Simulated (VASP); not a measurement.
# VASP on TlCrF3: levels and jobs varied, part 3 of 7

Aim: see what TlCrF3 gives as the level of theory, the job and the settings change. The cell is invented: it takes the structure of a Materials Project entry for KCrF3 (space group 123 there), with some of its atoms replaced by other elements, volume scaled by an estimate. It may not be a known or stable phase.

VASP 6.6.1, plane waves and PAW; the level of theory is named at each step.

Still holding for the runs below: The cell holds one magnetic atom, so no antiferromagnetic order fits into it. The k-mesh is coarse for a metal. Oxides and halides of Cr are often magnetic insulators, and a metal at this level, without U or exact exchange, may be an artefact.

So far. Step 2 (Rough relaxation of the start cell): It ends with forces that vanish by symmetry and a pressure of 0.37 GPa. Step 3 (Second relaxation): It ends with forces that vanish by symmetry and a pressure of 0.00 GPa.

### Step 4. Reference run

Level of this step: PBE, spin-polarised from a ferromagnetic start (one magnetic atom a cell); plane waves and PAW (Tl_d, Cr_pv, F); invented cell (VASP).

A single point writes out density, ELF and potential.

INCAR reads:

```
SYSTEM = TlCrF3
PREC = Accurate
ENCUT = 520
EDIFF = 1E-06
NELM = 100
ISMEAR = -1
SIGMA = 0.05
LREAL = .FALSE.
ALGO = Normal
GGA = PE
NBANDS = 31
ISPIN = 2
MAGMOM = 0 3 0 0 0
LMAXMIX = 4
LORBIT = 11
LWAVE = .FALSE.
LCHARG = .TRUE.
ISIF = 2
LELF = .TRUE.
LVHAR = .TRUE.
```

POSCAR reads:

```
TlCrF3
1.0
    4.2086387081      0.0000000000      0.0000000000
    0.0000000000      4.2086387081      0.0000000000
    0.0000000000      0.0000000000      4.3407705160
Tl Cr F
1 1 3
Direct
    0.5000000000      0.5000000000      0.5000000000
    0.0000000000      0.0000000000      0.0000000000
    0.0000000000      0.0000000000      0.5000000000
    0.0000000000      0.5000000000      0.0000000000
    0.5000000000      0.0000000000      0.0000000000
```

KPOINTS reads:

```
Automatic mesh
0
Gamma
5 5 5
0 0 0
```

Potentials, in the order of the species: Tl_d, Cr_pv and F (PBE family, release 64).

On the command line:

```
$ mpirun -np 2 vasp_std
```

The program printed:

```text
[banner, memory and clock lines left out]
running    2 mpi-ranks, on    1 nodes
 distrk:  each k-point on    2 cores,    1 groups
 distr:  one band on    1 cores,    2 groups

 POSCAR found type information on POSCAR TlCrF
 POSCAR found :  3 types and       5 ions
 LDA part: xc-table for (Slater+PW92), standard interpolation
|                                                                             |
|           W    W    AA    RRRRR   N    N  II  N    N   GGGG   !!!           |
|           W    W   A  A   R    R  NN   N  II  NN   N  G    G  !!!           |
|           W    W  A    A  R    R  N N  N  II  N N  N  G       !!!           |
|           W WW W  AAAAAA  RRRRR   N  N N  II  N  N N  G  GGG   !            |
|           WW  WW  A    A  R   R   N   NN  II  N   NN  G    G                |
|           W    W  A    A  R    R  N    N  II  N    N   GGGG   !!!           |
|                                                                             |
|     The number of bands has been changed from the values supplied in        |
|     The orbitals not found in the WAVECAR file will be initialized with     |
|     random numbers, which is usually adequate. For correlated               |
|     calculations, however, you should redo the groundstate calculation.     |
|     I found NBANDS = 31. Now, NBANDS = 32.                                  |
|                                                                             |

 POSCAR, INCAR and KPOINTS ok, starting setup
 FFT: planning ... GRIDC
 FFT: planning ... GRID_SOFT
 FFT: planning ... GRID
 WAVECAR not read
 entering main loop
       N       E                     dE             d eps       ncg     rms          rms(c)
DAV:   1     0.432845211034E+03    0.43285E+03   -0.24992E+04  2304   0.144E+03
DAV:   2    -0.313570130988E+01   -0.43598E+03   -0.41519E+03  2608   0.403E+02
DAV:   3    -0.300471127082E+02   -0.26911E+02   -0.26643E+02  2712   0.106E+02
DAV:   4    -0.303554159747E+02   -0.30830E+00   -0.30798E+00  2640   0.120E+01
DAV:   5    -0.303607062596E+02   -0.52903E-02   -0.52773E-02  2864   0.156E+00    0.146E+01
DAV:   6    -0.280500151295E+02    0.23107E+01   -0.28016E+01  2512   0.346E+01    0.144E+01
DAV:   7    -0.275912946334E+02    0.45872E+00   -0.24230E+00  2376   0.171E+01    0.775E+00
DAV:   8    -0.275227796288E+02    0.68515E-01   -0.43031E-01  2632   0.416E+00    0.389E+00
DAV:   9    -0.274916636853E+02    0.31116E-01   -0.19019E-01  2704   0.310E+00    0.860E-01
DAV:  10    -0.274916864907E+02   -0.22805E-04   -0.51832E-02  2488   0.161E+00    0.452E-01
DAV:  11    -0.274927010372E+02   -0.10145E-02   -0.24636E-03  2552   0.379E-01    0.105E-01
DAV:  12    -0.274928877002E+02   -0.18666E-03   -0.27781E-04  2656   0.989E-02    0.655E-02
DAV:  13    -0.274930253785E+02   -0.13768E-03   -0.11035E-04  2544   0.616E-02    0.338E-02
DAV:  14    -0.274930495475E+02   -0.24169E-04   -0.27980E-05  2480   0.335E-02    0.161E-02
DAV:  15    -0.274930558462E+02   -0.62988E-05   -0.88312E-06  2568   0.161E-02    0.978E-03
DAV:  16    -0.274930556503E+02    0.19589E-06   -0.96224E-07  1880   0.626E-03
   1 F= -.27493056E+02 E0= -.27487691E+02  d E =-.107290E-01  mag=     4.0000
```

Elapsed: 15 s, on 2 MPI ranks of Intel Xeon 6975P-C (Granite Rapids), shared host; peak memory 0.36 GiB; 29 s of CPU time.

Parts of OUTCAR (step 4):

```text
  LATTYP: Found a simple tetragonal cell.
 ALAT       =     4.2086387081
 C/A-ratio  =     1.0313953791

The static configuration has the point symmetry D_4h.

 Found     18 irreducible k-points:

   k-points           NKPTS =     18   k-points in BZ     NKDIM =     18   number of bands    NBANDS=     32

   dimension x,y,z NGX =    32 NGY =   32 NGZ =   32
   dimension x,y,z NGXF=    64 NGYF=   64 NGZF=   64

   ENCUT  =  520.0 eV  38.22 Ry    6.18 a.u.   7.83  7.83  8.07*2*pi/ulx,y,z

   NELECT =      46.0000    total number of electrons

 E-fermi :   5.2581

 spin component 1
 k-point     1 :       0.0000    0.0000    0.0000
  band No.  band energies     occupation
    ...
     22       3.5150      1.00000
     23       3.5621      1.00000
     24       3.5621      1.00000
     25       4.4693      1.00000
     26       4.5453      1.00000
     27       9.5593      0.00000
     28       9.6060      0.00000
     29       9.9418      0.00000
     30       9.9418      0.00000
     31      10.8713      0.00000
    ...

 k-point     2 :       0.2000    0.0000    0.0000
  band No.  band energies     occupation
    ...
     22       3.5621      1.00000
     23       3.7034      1.00000
     24       3.7499      1.00000
     25       4.4862      1.00000
     26       4.8960      0.99929
     27       7.9263      0.00000
     28       9.5564      0.00000
     29       9.8760      0.00000
     30      10.6461      0.00000
     31      10.8859      0.00000
    ...

 k-point     3 :       0.4000    0.0000    0.0000
  band No.  band energies     occupation
    ...
     22       3.5621      1.00000
     23       3.9922      1.00000
     24       4.0383      1.00000
     25       4.4839      1.00000
     26       5.0212      0.99133
     27       6.5471      0.00000
     28       9.4779      0.00000
     29       9.7687      0.00000
     30      10.8633      0.00000
     31      11.8984      0.00000
    ...

 k-point     4 :       0.2000    0.2000    0.0000
  band No.  band energies     occupation
    ...
     22       3.7402      1.00000
     23       3.7635      1.00000
     24       3.8585      1.00000
     25       4.6174      1.00000
     26       5.1963      0.77483
     27       7.7641      0.00000
     28       8.5607      0.00000
     29       9.4744      0.00000
     30      10.8600      0.00000
     31      11.4032      0.00000
    ...

  Total        0.1570003      0.1570003     -0.3045208      0.0000000     -0.0000000      0.0000000
  in kB        3.2716046      3.2716046     -6.3456700      0.0000000     -0.0000000      0.0000000
  external PRESSURE =       0.0658464 kB  Pullay stress =       0.0000000 kB

  energy-cutoff  :      520.00
  volume of cell :       76.89
      direct lattice vectors                 reciprocal lattice vectors
     4.208638708  0.000000000  0.000000000     0.237606521  0.000000000  0.000000000
     0.000000000  4.208638708  0.000000000     0.000000000  0.237606521  0.000000000
     0.000000000  0.000000000  4.340770516     0.000000000  0.000000000  0.230373846

 POSITION                                       TOTAL-FORCE (eV/Angst)
 -----------------------------------------------------------------------------------
      2.10432      2.10432      2.17039         0.000000      0.000000      0.000000
      0.00000      0.00000      0.00000         0.000000      0.000000      0.000000
      0.00000      0.00000      2.17039         0.000000      0.000000      0.000000
      0.00000      2.10432      0.00000         0.000000      0.000000      0.000000
      2.10432      0.00000      0.00000         0.000000      0.000000      0.000000
 -----------------------------------------------------------------------------------
    total drift:                                0.000000      0.000000     -0.000000

  FREE ENERGIE OF THE ION-ELECTRON SYSTEM (eV)
  ---------------------------------------------------
  free  energy   TOTEN  =       -27.4930556503 eV

  energy  without entropy=      -27.4823266899  energy(sigma->0) =      -27.48769117

 total charge
# of ion       s       p       d       tot
------------------------------------------
    1        1.336   0.085   9.678  11.099
    2        0.158   6.143   4.094  10.395
    3        1.739   4.326   0.000   6.066
    4        1.738   4.340   0.000   6.078
    5        1.738   4.340   0.000   6.078
--------------------------------------------------
tot          6.709  19.234  13.772  39.715

 magnetization (x)
# of ion       s       p       d       tot
------------------------------------------
    1       -0.000   0.005   0.001   0.006
    2        0.026   0.020   3.656   3.702
    3        0.006   0.008   0.000   0.013
    4        0.005   0.010   0.000   0.015
    5        0.005   0.010   0.000   0.015
--------------------------------------------------
tot          0.041   0.052   3.657   3.750

[... 1 part as in an earlier step ...]

[... 11 further parts left out ...]
```

With spin, VASP writes an ELF for each channel.

Numbers from this step:

| Property | Result |
| --- | --- |
| SCF cycles | 16 |
| bands | 32 |
| energy at zero smearing | -27.49 eV |
| Fermi energy | 5.258 eV |
| pressure | 0.006585 GPa |

Spin density in the ac plane at fractional y = 0.000, with atoms of Cr and F within 0.2 Å of it.

Ten even steps from '_' (-0.1 e/Å³) to '@' (4.5 e/Å³), each cell a mean:
```
##++..__________________::**
::::____________________..::
____________________________
____________________________
____________________________
____________________________
____________________________
____________________________
____________________________
____________________________
____________________________
....______________________..
**==..__________________::++
@@**..__________________::##
```
Columns run along a (4.2 Å), rows up along c (4.3 Å). Atoms in or near the plane, at fractional coordinates: Cr at (0.00, 0.00), F at (0.00, 0.50), F at (0.50, 0.00).

ELF of up spins in the ac plane at fractional y = 0.000, with atoms of Cr and F within 0.2 Å of it. It is the smooth field of the valence electrons, not physical close to the nuclei.

Ten even steps from '_' (0.01) to '@' (0.81), each cell a mean:
```
__::::..==@@@@%%@@%%::..--..
::----..::##@@@@@@**....----
..........==**##**::__......
::::..____..::::..______..::
%%##==..______________::**##
%%@@%%==..__________::**@@@@
##@@@@**..__________--%%@@%%
%%@@@@++..__________::##@@@@
@@@@**--____________..==%%@@
==--::______....______..::==
......____::++++==..__......
::--::..::**@@@@%%==....----
..----..--@@@@@@@@##::..--::
__..::..==@@%%**%%%%::..::__
```
Columns run along a (4.2 Å), rows up along c (4.3 Å). Atoms in or near the plane, at fractional coordinates: Cr at (0.00, 0.00), F at (0.00, 0.50), F at (0.50, 0.00).

Valence density in the ac plane at fractional y = 0.000, with atoms of Cr and F within 0.2 Å of it. It is the smooth field of the valence electrons, not physical close to the nuclei.

Ten even steps from '_' (0 e/Å³) to '@' (12 e/Å³), each cell a mean:
```
##++..____..++##==______::**
--::________..::..______..::
____________________________
____________________________
..__________________________
++--____________________..--
@@++..__________________::##
##==____________________..++
::..______________________..
____________________________
____________________________
....__________..__________..
**==..____..==++--______::++
@@**..____::##@@++..____--%%
```
Columns run along a (4.2 Å), rows up along c (4.3 Å). Atoms in or near the plane, at fractional coordinates: Cr at (0.00, 0.00), F at (0.00, 0.50), F at (0.50, 0.00).

In this run the pressure is 0.01 GPa, with stress components up to 0.63 GPa and forces up to 0.000 eV/Å, so either the cell is not fully relaxed at these settings or the loop stopped before the stress settled.

(Part 3 of 7 ends here.)

[Lines on the potential files, build, host, timing and source positions are cut from VASP's logs without a mark.]

[Logs are printed without paths, hosts, clocks, repeated set-up lines and the standing remarks that a program may print on its own settings, such as how far it seeks lower states.]

[Hosts, paths, dates, database ids (printed as entryN), source tags and the programs' standing remarks are cut or masked in the printed files.]

[A measured line is paired with the nearest computed mode of its activity, which favours agreement.]

[In band tables of VASP the shares of atoms and orbitals are scaled to a sum of 1 inside the atoms' spheres.]
